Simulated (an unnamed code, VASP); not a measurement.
## Te24Mo11W (Mo0.91W0.09Te2, monoclinic 1T') in two plane-wave programs

One calculation is typed for both programs; each brings its own data sets. How far apart do they land? The cell is invented: As first built, before any earlier steps moved the atoms or strained the cell (in the runner's words): 1x3x1 conventional cells of the Te2Mo type (36 atoms: 11 Mo, 24 Te, 1 W); Mo/W share their sites, the best of 600 random draws by like-pair counts in two shells; start lattice of Te2Mo; atoms moved at random by 0.02 A. It may not be a known or stable phase. Of the first pair: The structure shown is the start of the unnamed-code relaxation below; VASP solves that cell, so the two are compared at the walk's first step.

Program: the unnamed code. Level of theory: plane waves, with VASP 6.6.1 beside it; PBE. Results are calculated unless marked as measured.

## (1) Starting point

The cell holds 36 atoms: 11 Mo, 24 Te and 1 W. Its edges and angles: a = 6.365 Å, b = 10.432 Å, c = 15.420 Å, α = 90.0°, β = 91.9°, γ = 90.0°. It derives from Te2Mo (Te2Mo type, space group 11), repeated 1×3×1. As first built, before any earlier steps moved the atoms or strained the cell (in the runner's words): 1x3x1 conventional cells of the Te2Mo type (36 atoms: 11 Mo, 24 Te, 1 W); Mo/W share their sites, the best of 600 random draws by like-pair counts in two shells; start lattice of Te2Mo; atoms moved at random by 0.02 A.

## (2) the unnamed code: relaxation, PBE

Unnamed-code runs on PAW files that the input asks for by source.

The two programs are compared at the cell with which this relaxation starts, whose forces are those of its first step.

File input.yaml:

```yaml
crystal:
  lattice:
    - [6.3643, 2.0e-05, 0.09637]
    - [3.0e-05, 10.43227, 0.00024]
    - [-0.74141, 0.00031, 15.40177]
  atoms:
    - { symbol: Mo, position: [0.32087, 0.24957, 0.50647] }
    - { symbol: Mo, position: [0.17963, 0.08336, 0.00623] }
    - { symbol: Mo, position: [0.81729, 0.25002, 0.99274] }
    - { symbol: Mo, position: [0.32071, 0.5833, 0.50626] }
    - { symbol: Mo, position: [0.68082, 0.41751, 0.4929] }
    - { symbol: Mo, position: [0.17961, 0.41672, 0.00625] }
    - { symbol: Mo, position: [0.81729, 0.58336, 0.99275] }
    - { symbol: Mo, position: [0.32087, 0.91703, 0.50647] }
    - { symbol: Mo, position: [0.68082, 0.7491, 0.4929] }
    - { symbol: Mo, position: [0.17962, 0.75001, 0.00624] }
    - { symbol: Mo, position: [0.81728, 0.91671, 0.99275] }
    - { symbol: Te, position: [0.56698, 0.25056, 0.36495] }
    - { symbol: Te, position: [0.43462, 0.08329, 0.63488] }
    - { symbol: Te, position: [0.57687, 0.08337, 0.09484] }
    - { symbol: Te, position: [0.42, 0.25005, 0.90416] }
    - { symbol: Te, position: [0.0855, 0.25003, 0.13388] }
    - { symbol: Te, position: [0.91146, 0.08337, 0.86509] }
    - { symbol: Te, position: [0.06266, 0.08331, 0.40425] }
    - { symbol: Te, position: [0.93676, 0.25007, 0.59487] }
    - { symbol: Te, position: [0.56638, 0.58331, 0.36499] }
    - { symbol: Te, position: [0.43478, 0.41677, 0.63398] }
    - { symbol: Te, position: [0.57691, 0.41668, 0.09482] }
    - { symbol: Te, position: [0.42002, 0.58336, 0.90415] }
    - { symbol: Te, position: [0.08547, 0.58336, 0.13391] }
    - { symbol: Te, position: [0.91144, 0.41671, 0.8651] }
    - { symbol: Te, position: [0.06395, 0.41663, 0.40427] }
    - { symbol: Te, position: [0.9376, 0.5833, 0.59521] }
    - { symbol: Te, position: [0.567, 0.91608, 0.36495] }
    - { symbol: Te, position: [0.4348, 0.74982, 0.63397] }
    - { symbol: Te, position: [0.5769, 0.75002, 0.09483] }
    - { symbol: Te, position: [0.42001, 0.91669, 0.90416] }
    - { symbol: Te, position: [0.08549, 0.91668, 0.13389] }
    - { symbol: Te, position: [0.91144, 0.75004, 0.8651] }
    - { symbol: Te, position: [0.06396, 0.74999, 0.40427] }
    - { symbol: Te, position: [0.93676, 0.91653, 0.59486] }
    - { symbol: W, position: [0.67894, 0.08331, 0.49297] }
kpoints:
  mp_grid: { grid: [4, 2, 2], shift: [0.5, 0.5, 0.5] }
hamiltonian:
  xc: pbe
  pseudopotentials: { kind: paw, source: dft }
scf:
  occupations: { method: methfessel_paxton, width: 0.15 }
output:
  forces: true
  stress: true
relax:
  f_tol: 0.02
  max_steps: 15
  cell: { stress_tol: 0.1 }
basis: {}
```

Run with:

```bash
dft run input.yaml --threads 4 --pin off --max-ram 15360MiB --backend cpu --events-out ev --progress --plain --runs-dir out
```

Numbers of over 12 decimals in the logs are rounded to 6 here.

Output:

```text
The last accepted step is kept in <dir> (removed where the run ends without a failure and the disk answers)
Engine: dft, aarch64-unknown-linux-gnu
Pseudopotentials: kind: paw
Pseudopotential: Mo, paw, valence charge 14, recommended cutoff 500 eV (normal), Mo.paw
Pseudopotential: Te, paw, valence charge 16, recommended cutoff 640 eV (normal), Te.paw
Pseudopotential: W, paw, valence charge 28, recommended cutoff 760 eV (normal), W.paw
Functional definition: PBE
  parameter kappa = 0.804
  parameter beta = 0.066725
  exchange = pbe_x(kappa = kappa, mu = beta*pi^2/3)
  correlation = pbe_c(beta = beta)
Crystal: 36 atoms, lattice volume = 1023.332 Å³
Basis set: ecut = 760 eV, 48667 PW (Γ), exchange–correlation on 120×192×288 points (8 copies of the dense FFT grid, shifted against one another)
Bands: 340, of which v1, the nominal top of the filled ones, is band 283 counted from 1 (282 counted from 0)
Symmetry: 1 space group operations
Space group: P1 (ITA 1), of the structure as read, at distance tolerance 1.0e-4 Å
k-points: 8 of 16 (time reversal used)
Non-local potential: Mo, projectors of the file, l = 0: 3, l = 1: 3, l = 2: 2, l = 3: 2
Non-local potential: Te, projectors of the file, l = 0: 2, l = 1: 2, l = 2: 3, l = 3: 2
Non-local potential: W, projectors of the file, l = 0: 3, l = 1: 3, l = 2: 2, l = 3: 3
PAW form: soft (Blöchl's): semilocal exchange-correlation on the pseudo side does not see the compensation charge
PAW one-centre angular grid: Mo, 590 points (default); XC on 64 Gauss nodes
PAW one-centre angular grid: Te, 590 points (default); XC on 64 Gauss nodes
PAW one-centre angular grid: W, 590 points (default); XC on 64 Gauss nodes
Initial density: superposition of atomic densities (chi_scale 0.1, normalization cell), built separately for each of the 2 bonded fragments (scf.initial_density.interfragment_charge_transfer: auto; true builds it for the cell as a whole; a typed value also counts as a typed key of the start: scf.initial_density.chi_scale says what that changes, if anything)
Initial wavefunctions: pseudopotential atomic-orbital guess
Functional: x = pbe(κ = 0.804, μ = 0.219515), c = pbe(β = 0.066725)
SCF iter   1: F=—  HF=-240002.075975 eV  |F-HF|=—  |Δ(HF+E_count)|=         —  Δρ=5.17e-2  dr2=3.90e1  ethr=3.10e-3  ⟨swp⟩=7.0  Hψ=11072  notcnv=0  defer=4
preconditioner: auto → LDOS  [insulator: Δε(μ)=0.294 eV  Ē_g=7.447 eV  σ=0.150 eV  W_gap=0.96  n_scr=268 (ndim 8)  ℏωp=17.1 eV  f_vac=0.113  D(μ)=3.41/eV (n_scr^D=8)  ε∞_Penn≈6.2  β→1.0]
SCF iter   2: F=—  HF=-240158.907218 eV  |F-HF|=—  |Δ(HF+E_count)|=    1.57e2  S|Δr|=    0.00e0  Δρ=1.75e-1  dr2=1.91e3  ethr=3.10e-3  ⟨swp⟩=7.5  Hψ=9112  notcnv=0  defer=344  recentre
SCF iter   3: F=—  HF=-239996.723104 eV  |F-HF|=—  |Δ(HF+E_count)|=    1.62e2  S|Δr|=    0.00e0  Δρ=3.63e-2  dr2=1.87e1  ethr=3.10e-3  ⟨swp⟩=10.0  Hψ=9210  notcnv=0  defer=286
SCF iter   4: F=—  HF=-239993.628862 eV  |F-HF|=—  |Δ(HF+E_count)|=    3.09e0  S|Δr|=    0.00e0  Δρ=1.78e-2  dr2=5.65e0  ethr=3.10e-3  ⟨swp⟩=4.0  Hψ=3622  notcnv=0  defer=380
SCF iter   5: F=—  HF=-239992.831273 eV  |F-HF|=—  |Δ(HF+E_count)|=   7.98e-1  S|Δr|=    0.00e0  Δρ=6.56e-3  dr2=8.47e-1  ethr=9.98e-4  ⟨swp⟩=4.5  Hψ=4933  notcnv=0  defer=360
SCF iter   6: F=—  HF=-239992.799503 eV  |F-HF|=—  |Δ(HF+E_count)|=   3.18e-2  S|Δr|=    0.00e0  Δρ=3.77e-3  dr2=3.84e-1  ethr=1.50e-4  ⟨swp⟩=2.0  Hψ=3112  notcnv=0  defer=360
SCF iter   7: F=—  HF=-239992.767895 eV  |F-HF|=—  |Δ(HF+E_count)|=   3.16e-2  S|Δr|=    0.00e0  Δρ=1.13e-3  dr2=1.31e-2  ethr=6.79e-5  ⟨swp⟩=2.0  Hψ=3032  notcnv=0  defer=360
SCF iter   8: F=—  HF=-239992.767486 eV  |F-HF|=—  |Δ(HF+E_count)|=   4.09e-4  S|Δr|=    0.00e0  Δρ=4.49e-4  dr2=5.39e-3  ethr=2.32e-6  ⟨swp⟩=2.0  Hψ=4738  notcnv=0  defer=360
SCF iter   9: F=—  HF=-239992.767256 eV  |F-HF|=—  |Δ(HF+E_count)|=   2.30e-4  S|Δr|=    0.00e0  Δρ=1.57e-4  dr2=1.41e-3  ethr=9.53e-7  ⟨swp⟩=2.0  Hψ=2918  notcnv=0  defer=360
SCF iter  10: F=—  HF=-239992.767104 eV  |F-HF|=—  |Δ(HF+E_count)|=   1.52e-4  S|Δr|=    0.00e0  Δρ=8.42e-5  dr2=3.47e-4  ethr=2.49e-7  ⟨swp⟩=2.0  Hψ=2851  notcnv=0  defer=360
SCF iter  11: F=—  HF=-239992.767088 eV  |F-HF|=—  |Δ(HF+E_count)|=   1.64e-5  S|Δr|=    0.00e0  Δρ=4.14e-5  dr2=6.63e-5  ethr=6.13e-8  ⟨swp⟩=2.1  Hψ=2942  notcnv=0  defer=360
SCF iter  12: F=—  HF=-239992.768120 eV  |F-HF|=—  |Δ(HF+E_count)|=   1.03e-3  S|Δr|=    0.00e0  Δρ=1.77e-5  dr2=6.92e-6  ethr=1.17e-8  ⟨swp⟩=2.0  Hψ=3362  notcnv=0  defer=360
SCF iter  13: F=—  HF=-239992.768120 eV  |F-HF|=—  |Δ(HF+E_count)|=   1.23e-8  S|Δr|=    0.00e0  Δρ=7.90e-6  dr2=1.42e-6  ethr=1.22e-9  ⟨swp⟩=2.2  Hψ=3204  notcnv=0  defer=360
SCF iter  14: F=—  HF=-239992.768120 eV  |F-HF|=—  |Δ(HF+E_count)|=   1.48e-8  S|Δr|=    0.00e0  Δρ=2.48e-6  dr2=1.59e-7  ethr=2.51e-10  ⟨swp⟩=2.1  Hψ=3061  notcnv=0  defer=360
[...]
preconditioner: auto → Resta (q_TF=auto, 2.461 Å⁻¹)  ε∞=6.7  [insulator: Δε(μ)=0.277 eV  Ē_g=7.064 eV  σ=0.150 eV  W_gap=1.02  n_scr=276 (ndim 8)  ℏωp=16.8 eV  f_vac=0.157  D(μ)=0.80/eV (n_scr^D=0)  ε∞_Penn≈6.7]
SCF iter   2: F=—  HF=-239992.778646 eV  |F-HF|=—  |Δ(HF+E_count)|=   1.75e-3  S|Δr|=    0.00e0  Δρ=1.45e-5  dr2=1.49e-7  ethr=8.79e-11  ⟨swp⟩=4.0  Hψ=7516  notcnv=0
[...]
SCF converged after 6 iterations
Stability not checked: this state was not tested for a lower state beside it, because cold or Methfessel-Paxton smearing, or corrected tetrahedra, fill the levels in a way that the test cannot read (fill_not_monotonic; see scf.lower_state_search)
Free energy (F): -239992.778671 eV
Harris-Foulkes:  -239992.778671 eV  (|F-HF|=1.48e-9)
Internal energy: -239992.824907 eV  (E = F + TS)
E sigma→0 (E₀):  -239992.790230 eV
Entropy (-TS):   0.046236 eV (1.284 meV/atom)
Fermi energy:    10.824450 eV
Step filling:    the computed levels leave a gap of 0.2767 eV = 1.8 smearing widths at the electron count; against every level under it full and every level over it empty, smearing changes F+E_penalty+E_count by +14.823 meV and its σ→0 estimate by +3.263 meV
--- Per-component energies (eV) ---
  E_band       = -8165.682861
  E_kinetic    = 20490.312652
  E_local      = -82885.535726  (includes V_loc(G=0)·N_el)
  E_nonlocal   = -7820.716253
  E_hartree    = 34416.939617
  E_xc         = -13916.170501
  E_vxc        = -8176.110503  (∫ρ·V_xc dr)
  E_paw        = -141975.100567  (= ΣΔE_a)
  E_vpaw       = 1392.489009  (= ΣTr[D̂ρ^β])
  E_aug_tail   = -0.000723  (compensation charges beyond the density's cutoff)
  E_ewald      = -48302.553407
  E_smearing   = 0.046236  (= −TS)
  E_closure    = 0.000000  (closes the sum)
  Σ components = -239992.778671   (vs F -239992.778671, Δ=0.00e0)
--- Forces (eV/Å), atoms counted from 1 ---
  atom   1  Mo     0.00591772     0.00057039    -0.00259267
  atom   2  Mo     0.00491969     0.00042176     0.01102529
  atom   3  Mo    -0.00560305     0.00098707    -0.01076990
  atom   4  Mo    -0.00907659     0.00021303     0.00403855
  atom   5  Mo     0.00496064    -0.00117962    -0.00181657
  atom   6  Mo     0.00541833    -0.00105685     0.00983551
  atom   7  Mo    -0.00384694     0.00036584    -0.01034469
  atom   8  Mo     0.00671048     0.00007602    -0.00319206
  atom   9  Mo     0.00536009     0.00149256    -0.00258786
  atom  10  Mo     0.00430370     0.00042950     0.01093329
  atom  11  Mo    -0.00506048    -0.00118772    -0.01025402
  atom  12  Te     0.00137132    -0.00097364     0.00047874
  atom  13  Te    -0.00289220    -0.00001621    -0.00254746
  atom  14  Te     0.00790629    -0.00066563    -0.00309459
  atom  15  Te    -0.00822083     0.00048108     0.00292222
  atom  16  Te     0.00038600    -0.00079977     0.00246762
  atom  17  Te    -0.00088321    -0.00022815    -0.00194598
  atom  18  Te    -0.00296099    -0.00036637     0.00460463
  atom  19  Te    -0.00039633    -0.00176722    -0.00488155
  atom  20  Te    -0.00202349    -0.00038781    -0.00299591
  atom  21  Te    -0.00002248    -0.00053802     0.00124680
  atom  22  Te     0.00813877     0.00054313    -0.00280569
  atom  23  Te    -0.00839659     0.00036580     0.00327276
  atom  24  Te     0.00134636     0.00005092     0.00147458
[...]
atom  29  Te    -0.00037750     0.00022215     0.00210803
  atom  30  Te     0.00840084     0.00012404    -0.00341002
  atom  31  Te    -0.00790273    -0.00049986     0.00274492
  atom  32  Te     0.00063182     0.00062953     0.00179864
  atom  33  Te    -0.00085297    -0.00040305    -0.00197266
  atom  34  Te     0.00065376     0.00102238     0.00707760
  atom  35  Te    -0.00074259     0.00185213    -0.00460374
  atom  36  W     -0.01027814     0.00013928     0.00311613
  max |Σ_I F_I| component: 3.01e-7 eV/Å
--- Stress (GPa, compression-positive) ---
       -0.020945      -0.000227       0.017267
       -0.000227      -0.027387       0.000092
        0.017267       0.000092      -0.010346
  P = ⅓ Tr σ = -0.0196 GPa (-0.196 kbar)
--- Relaxed structure (6 steps of the walk, 6 accepted, 1 SCFs on fresh bases) ---
  F+E_penalty+E_count = -239992.77867065 eV   max|allowed force component| = 1.103e-2 eV/Å   (the final SCF, on the basis selected at the relaxed cell)
  cell:  # Å, volume = 1051.6696 Å³
    - [6.363613, 2.1846580633772705e-5, 0.155761]
    - [4.0345820225860655e-5, 10.430090, -9.519864736213282e-5]
    - [-0.604088, -0.000195921, 15.830041]
  atoms:
    - { symbol: Mo, position: [0.320523, 0.249610, 0.506144] }
    - { symbol: Mo, position: [0.179228, 0.083331, 0.00603114] }
    - { symbol: Mo, position: [0.817698, 0.249993, 0.993200] }
    - { symbol: Mo, position: [0.320504, 0.583330, 0.505887] }
    - { symbol: Mo, position: [0.681044, 0.417489, 0.493017] }
    - { symbol: Mo, position: [0.179208, 0.416695, 0.00603389] }
    - { symbol: Mo, position: [0.817666, 0.583330, 0.993194] }
    - { symbol: Mo, position: [0.320515, 0.917052, 0.506141] }
    - { symbol: Mo, position: [0.681042, 0.749178, 0.493016] }
    - { symbol: Mo, position: [0.179220, 0.749981, 0.00602946] }
    - { symbol: Mo, position: [0.817688, 0.916679, 0.993200] }
    - { symbol: Te, position: [0.573158, 0.250596, 0.368460] }
    - { symbol: Te, position: [0.428441, 0.083334, 0.631108] }
    - { symbol: Te, position: [0.572137, 0.083347, 0.092454] }
    - { symbol: Te, position: [0.424771, 0.250001, 0.906790] }
    - { symbol: Te, position: [0.079746, 0.250020, 0.130348] }
    - { symbol: Te, position: [0.917201, 0.083332, 0.868878] }
    - { symbol: Te, position: [0.067263, 0.083338, 0.406629] }
    - { symbol: Te, position: [0.932369, 0.250120, 0.592257] }
    - { symbol: Te, position: [0.572945, 0.583333, 0.368530] }
    - { symbol: Te, position: [0.428429, 0.416857, 0.630234] }
    - { symbol: Te, position: [0.572132, 0.416665, 0.092438] }
    - { symbol: Te, position: [0.424762, 0.583324, 0.906768] }
    - { symbol: Te, position: [0.079672, 0.583343, 0.130364] }
    - { symbol: Te, position: [0.917195, 0.416657, 0.868876] }
    - { symbol: Te, position: [0.068359, 0.416665, 0.406670] }
    - { symbol: Te, position: [0.933069, 0.583340, 0.592517] }
    - { symbol: Te, position: [0.573157, 0.916064, 0.368455] }
    - { symbol: Te, position: [0.428439, 0.749819, 0.630227] }
    - { symbol: Te, position: [0.572130, 0.750002, 0.092442] }
    - { symbol: Te, position: [0.424767, 0.916662, 0.906789] }
    - { symbol: Te, position: [0.079738, 0.916658, 0.130350] }
    - { symbol: Te, position: [0.917190, 0.750003, 0.868878] }
    - { symbol: Te, position: [0.068365, 0.749995, 0.406669] }
    - { symbol: Te, position: [0.932378, 0.916549, 0.592253] }
    - { symbol: W, position: [0.679360, 0.083330, 0.493035] }
```

Wall time 57 min (4 threads of Arm Neoverse V2, shared host); peak memory 14 GiB.

In the SCF lines HF is the Harris–Foulkes energy and dr2 the Hartree energy of the density residual, in eV; the loop may stop once dr2 is under the threshold and the program's other checks hold. Hψ counts applications of the Hamiltonian.

(Continued in part 2 of 2.)

[Lines on the potential files, build, host, timing and source positions are cut from VASP's logs without a mark.]

[Logs are printed without paths, hosts, clocks, repeated set-up lines and the standing remarks that a program may print on its own settings, such as how far it seeks lower states.]

[Hosts, paths, dates, database ids (printed as entryN), source tags and the programs' standing remarks are cut or masked in the printed files.]

[VASP runs that did not converge can be left out without a line of their own.]
